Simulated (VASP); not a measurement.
# LuBi2BrO4 (P4/mmm) in VASP: single point with LDA

Aim: the single point of LuBi2BrO4 with LDA.

Program: VASP 6.6.1. These are calculated values, not measurements. Logs are shortened: lines on timing, memory, paths and dates and some standing lists are left out, and cuts for length are marked.

## (1) The cell of the first run

The structure is tetragonal, space group P4/mmm (No. 123). Conventional cell: a = 3.841 Å, b = 3.841 Å, c = 9.120 Å, α = 90.00°, β = 90.00°, γ = 90.00°. Lu (site symmetry 4/mmm) has 8 O at 2.34 Å within 3.1 Å. Bi (site symmetry 4mm) has 4 O at 2.23 Å within 3.0 Å. Within 4.6 Å of Br (site symmetry 4/mmm) lie 8 Bi at 3.43 Å and 8 O at 3.76 Å and 4 Br at 3.84 Å and 2 Lu at 4.56 Å. O (site symmetry 2mm) has 2 Bi at 2.23 Å and 2 Lu at 2.34 Å and 5 O at 2.66 to 2.72 Å within 3.0 Å.

## (2) Single point, LDA

File INCAR:

```
SYSTEM = LuBi2BrO4
  ALGO = Normal
  EDIFF = 1E-7
  ENCUT = 520
  GGA = CA
  ISIF = 2
  ISMEAR = 0
  LASPH = .TRUE.
  LCHARG = .TRUE.
  LELF = .TRUE.
  LREAL = .FALSE.
  LVHAR = .TRUE.
  LWAVE = .FALSE.
  NBANDS = 53
  NELM = 100
  PREC = Accurate
  SIGMA = 0.01
```

File KPOINTS:

```
k-points
0
G
  6 6 2
  0 0 0
```

File POSCAR:

```
LuBi2BrO4
1.0
    3.8408000000      0.0000000000      0.0000000000
    0.0000000000      3.8408000000      0.0000000000
    0.0000000000      0.0000000000      9.1200000000
Lu Bi Br O
1 2 1 4
Direct
    0.0000000000      0.0000000000      0.0000000000
    0.5000000000      0.5000000000      0.7293000000
    0.5000000000      0.5000000000      0.2707000000
    0.0000000000      0.0000000000      0.5000000000
    0.5000000000      0.0000000000      0.8540000000
    0.0000000000      0.5000000000      0.8540000000
    0.5000000000      0.0000000000      0.1460000000
    0.0000000000      0.5000000000      0.1460000000
```

Potentials or basis: VASP PAW PBE potentials, release 64 (Lu, Bi_d, Br, O).

Started as:

```bash
$ cat potpaw_PBE.64/Lu/POTCAR potpaw_PBE.64/Bi_d/POTCAR potpaw_PBE.64/Br/POTCAR potpaw_PBE.64/O/POTCAR > POTCAR
$ mpirun -np 1 vasp_std > vasp.out
```

OUTCAR:

```text
SYSTEM = LuBi2BrO4
   EDIFF = 1E-7
   ENCUT = 520
   GGA = CA
   ISIF = 2
   ISMEAR = 0
   LASPH = .TRUE.
   LREAL = .FALSE.
   NELM = 100
   PREC = Accurate

 ion  position               nearest neighbor table
   1  0.000  0.000  0.000-   5 2.34   6 2.34   7 2.34   8 2.34   6 2.34   8 2.34   5 2.34   7 2.34
                             2 3.67   3 3.67   2 3.67   3 3.67   2 3.67   3 3.67   2 3.67   3 3.67
   2  0.500  0.500  0.729-   5 2.23   6 2.23   5 2.23   6 2.23   1 3.67   1 3.67   1 3.67   1 3.67

   3  0.500  0.500  0.271-   7 2.23   8 2.23   7 2.23   8 2.23   1 3.67   1 3.67   1 3.67   1 3.67

   4  0.000  0.000  0.500-
   5  0.500  0.000  0.854-   2 2.23   2 2.23   1 2.34   1 2.34
   6  0.000  0.500  0.854-   2 2.23   2 2.23   1 2.34   1 2.34
   7  0.500  0.000  0.146-   3 2.23   3 2.23   1 2.34   1 2.34
   8  0.000  0.500  0.146-   3 2.23   3 2.23   1 2.34   1 2.34

  LATTYP: Found a simple tetragonal cell.
 ALAT       =     3.8408000000
 C/A-ratio  =     2.3745053114

  Lattice vectors:

 A1 = (   3.8408000000,   0.0000000000,   0.0000000000)
 A2 = (   0.0000000000,   3.8408000000,   0.0000000000)
 A3 = (   0.0000000000,   0.0000000000,   9.1200000000)

Analysis of symmetry for initial positions (statically):
=====================================================================
 Subroutine PRICEL returns:
 Original cell was already a primitive cell.

 Routine SETGRP: Setting up the symmetry group for a
 simple tetragonal supercell.

 Subroutine GETGRP returns: Found 16 space group operations
 (whereof 16 operations were pure point group operations)
 out of a pool of 16 trial point group operations.

The static configuration has the point symmetry D_4h.

Analysis of symmetry for dynamics (positions and initial velocities):
=====================================================================
 Subroutine PRICEL returns:
 Original cell was already a primitive cell.

 Routine SETGRP: Setting up the symmetry group for a
 simple tetragonal supercell.

 Subroutine GETGRP returns: Found 16 space group operations
 (whereof 16 operations were pure point group operations)
 out of a pool of 16 trial point group operations.

The dynamic configuration has the point symmetry D_4h.

 Subroutine INISYM returns: Found 16 space group operations
[... 104 lines left out ...]
   EDIFF  = 0.1E-06   stopping-criterion for ELM
   LREAL  =      F    real-space projection
   EDIFFG = 0.1E-05   stopping-criterion for IOM
   NSW    =      0    number of steps for IOM
   IBRION =     -1    ionic relax: 0-MD 1-quasi-New 2-CG
   NFREE  =      0    steps in history (QN), initial steepest desc. (CG)
   ISIF   =      2    stress and relaxation
   ISYM   =      2    0-nonsym 1-usesym 2-fastsym
   POTIM  = 0.5000    time-step for ionic-motion
   TEBEG  =    0.0;   TEEND  =   0.0 temperature during run
   PSTRESS=    0.0 pullay stress
   NELECT =      86.0000    total number of electrons
   NUPDOWN=      -1.0000    fix difference up-down
   EMIN   =  10.00;   EMAX   =-10.00  energy-range for DOS
   EFERMI =   0.00;   METHOD = LEGACY
   ISMEAR =     0;   SIGMA  =   0.01  broadening in eV -4-tet -1-fermi 0-gaus
   EFERMI_NEDOS =   21; number of points for ismear=-14 and -15
   IALGO  =     38    algorithm
   IMIX   =      4    mixing-type and parameters
     AMIX     =   0.40;   BMIX     =  1.00
     AMIX_MAG =   1.60;   BMIX_MAG =  1.00
  volume/ion in A,a.u.               =      16.82       113.49
  Fermi-wavevector in a.u.,A,eV,Ry     =   1.410246  2.664979 27.059186  1.988794
  Thomas-Fermi vector in A             =   2.532219
   LORBIT       =      0    0 simple, 1 ext, 2 COOP (PROOUT), +10 PAW based schemes
   GGA     = CA    functional components
   LHFCALC =     F    Hartree Fock is set to
   AEXX    =    0.0000 exact exchange contribution
   IVDW    =     0    specifies the selected vdW correction
   LEPSILON=     F    determine dielectric tensor
   LRPA    =     F    only Hartree local field effects (RPA)
 non-spin polarized calculation
 Gauss-broadening in eV      SIGMA  =   0.01
  energy-cutoff  :      520.00
  volume of cell :      134.54
 maximum number of plane-waves:      3664
 NGX is ok and might be reduce to    30
   NGX = 15   NGY = 15   NGZ = 33

 number of electron      86.0000019 magnetization

 Free energy of the ion-electron system (eV)
  ---------------------------------------------------
  ext. energy  EPLUGINS =         0.00000000
  ---------------------------------------------------
  free energy    TOTEN  =       -55.78333832 eV

  energy without entropy =      -55.78333832  energy(sigma->0) =      -55.78333832

 E-fermi :   4.3765     XC(G=0): -11.0838

 val. band max:        4.2076749309   @ k =   0.5000   0.5000   0.0000
 cond. band min:       5.3980810957   @ k =   0.0000   0.0000   0.0000
 fundamental gap:      1.1904061648
 Fermi energy:         4.3764774453

 k-point     1 :       0.0000    0.0000    0.0000
  band No.  band energies     occupation
      1     -49.1719      2.00000
      2     -20.2908      2.00000
      3     -20.1050      2.00000
      4     -20.1050      2.00000
      5     -17.9174      2.00000
      6     -17.9123      2.00000
[... 1109 lines left out ...]
     52      11.6124      0.00000
     53      12.7116      0.00000

------------------------ aborting loop because EDIFF is reached ----------------------------------------

  FORCE on cell =-STRESS in cart. coord.  units (eV):
  Direction    XX          YY          ZZ          XY          YZ          ZX
  --------------------------------------------------------------------------------------
  -------------------------------------------------------------------------------------
  Total       -3.1672198     -3.1672198     -2.8358402      0.0000000      0.0000000      0.0000000
  in kB      -37.7181654    -37.7181654    -33.7717927      0.0000000      0.0000000      0.0000000
  external PRESSURE =     -36.4027078 kB  Pullay stress =       0.0000000 kB

 VOLUME and BASIS-vectors are now :
 -----------------------------------------------------------------------------
  energy-cutoff  :      520.00
  volume of cell :      134.54
      direct lattice vectors                 reciprocal lattice vectors
     3.840800000  0.000000000  0.000000000     0.260362424  0.000000000  0.000000000
     0.000000000  3.840800000  0.000000000     0.000000000  0.260362424  0.000000000
     0.000000000  0.000000000  9.120000000     0.000000000  0.000000000  0.109649123

 POSITION                                       TOTAL-FORCE (eV/Angst)
 -----------------------------------------------------------------------------------
      0.00000      0.00000      0.00000         0.000000      0.000000     -0.000000
      1.92040      1.92040      6.65122         0.000000      0.000000      0.373262
      1.92040      1.92040      2.46878        -0.000000     -0.000000     -0.373262
      0.00000      0.00000      4.56000         0.000000      0.000000     -0.000000
      1.92040      0.00000      7.78848         0.000000     -0.000000     -0.096268
      0.00000      1.92040      7.78848         0.000000     -0.000000     -0.096268
      1.92040      0.00000      1.33152         0.000000      0.000000      0.096268
      0.00000      1.92040      1.33152         0.000000      0.000000      0.096268
 -----------------------------------------------------------------------------------
    total drift:                                0.000000      0.000000     -0.000000

  FREE ENERGIE OF THE ION-ELECTRON SYSTEM (eV)
  ---------------------------------------------------
  free  energy   TOTEN  =       -55.7833383215 eV

  energy  without entropy=      -55.7833383215  energy(sigma->0) =      -55.78333832
```

OSZICAR:

```text
N       E                     dE             d eps       ncg     rms          rms(c)
DAV:   1     0.103656423704E+04    0.10366E+04   -0.39533E+04  3183   0.416E+03
DAV:   2     0.155947000632E+03   -0.88062E+03   -0.83664E+03  2477   0.848E+02
DAV:   3    -0.442282990937E+02   -0.20018E+03   -0.19205E+03  2376   0.251E+02
DAV:   4    -0.636857291270E+02   -0.19457E+02   -0.19236E+02  2568   0.793E+01
DAV:   5    -0.647408403961E+02   -0.10551E+01   -0.10533E+01  3648   0.161E+01    0.177E+01
DAV:   6    -0.556428107063E+02    0.90980E+01   -0.31189E+01  3499   0.741E+01    0.712E+00
DAV:   7    -0.560033497834E+02   -0.36054E+00   -0.76577E+00  2912   0.220E+01    0.527E+00
DAV:   8    -0.559318891305E+02    0.71461E-01   -0.29718E+00  3344   0.199E+01    0.265E+00
DAV:   9    -0.557682259055E+02    0.16366E+00   -0.85038E-01  3214   0.118E+01    0.442E-01
DAV:  10    -0.557828573725E+02   -0.14631E-01   -0.16969E-01  2593   0.229E+00    0.177E-01
DAV:  11    -0.557836895095E+02   -0.83214E-03   -0.11585E-02  3496   0.166E+00    0.185E-01
DAV:  12    -0.557832859955E+02    0.40351E-03   -0.24322E-03  3291   0.841E-01    0.449E-02
DAV:  13    -0.557833379720E+02   -0.51977E-04   -0.71583E-04  2968   0.161E-01    0.133E-02
DAV:  14    -0.557833380563E+02   -0.84285E-07   -0.10281E-04  2827   0.132E-01    0.934E-03
DAV:  15    -0.557833379362E+02    0.12011E-06   -0.16355E-05  3440   0.102E-01    0.391E-03
DAV:  16    -0.557833384291E+02   -0.49290E-06   -0.47398E-06  3142   0.149E-02    0.382E-03
DAV:  17    -0.557833382710E+02    0.15809E-06   -0.13086E-06  2944   0.318E-02    0.828E-04
DAV:  18    -0.557833383215E+02   -0.50515E-07   -0.55046E-07  2465   0.495E-03
   1 F= -.55783338E+02 E0= -.55783338E+02  d E =-.261036-127
```

stdout:

```text
POSCAR found type information on POSCAR LuBiBrO
 POSCAR found :  4 types and       8 ions
 scaLAPACK will be used
 -----------------------------------------------------------------------------
|                                                                             |
|                                                                             |
|     You enforced a specific xc type in the INCAR file but a different       |
|     I HOPE YOU KNOW WHAT YOU ARE DOING!                                     |
|                                                                             |
 -----------------------------------------------------------------------------

 LDA part: xc-table for (Slater(with rela. corr.)+CA(PZ))
 , standard interpolation
 POSCAR, INCAR and KPOINTS ok, starting setup
 FFT: planning ... GRIDC
 FFT: planning ... GRID_SOFT
 FFT: planning ... GRID
 WAVECAR not read
 entering main loop
```

Run time: 3.2 min. Hardware: 1 thread of Intel Xeon Platinum 8375C at 2.90GHz (Ice Lake), shared host; peak memory 0.29 GiB.

What came out:

```
Free energy            : -55.7833 eV
Pressure               : -3.6 GPa
Largest force          : 0.373 eV/Å
Band gap on the k mesh : 1.19 eV (least direct gap 1.52 eV)
```

Forces on the atoms (eV/Å):
```
Lu   0.000  0.000  0.000
Bi   0.000  0.000  0.373
Bi   0.000  0.000 -0.373
Br   0.000  0.000  0.000
O    0.000  0.000 -0.096
O    0.000  0.000 -0.096
O    0.000  0.000  0.096
O    0.000  0.000  0.096
```

Caveat: the cell stands under tension; the PAW data sets were made with another functional, which shifts forces and pressure a little; spin-orbit coupling is left out, which moves the levels of the heavy elements. A k mesh can miss the band edges.
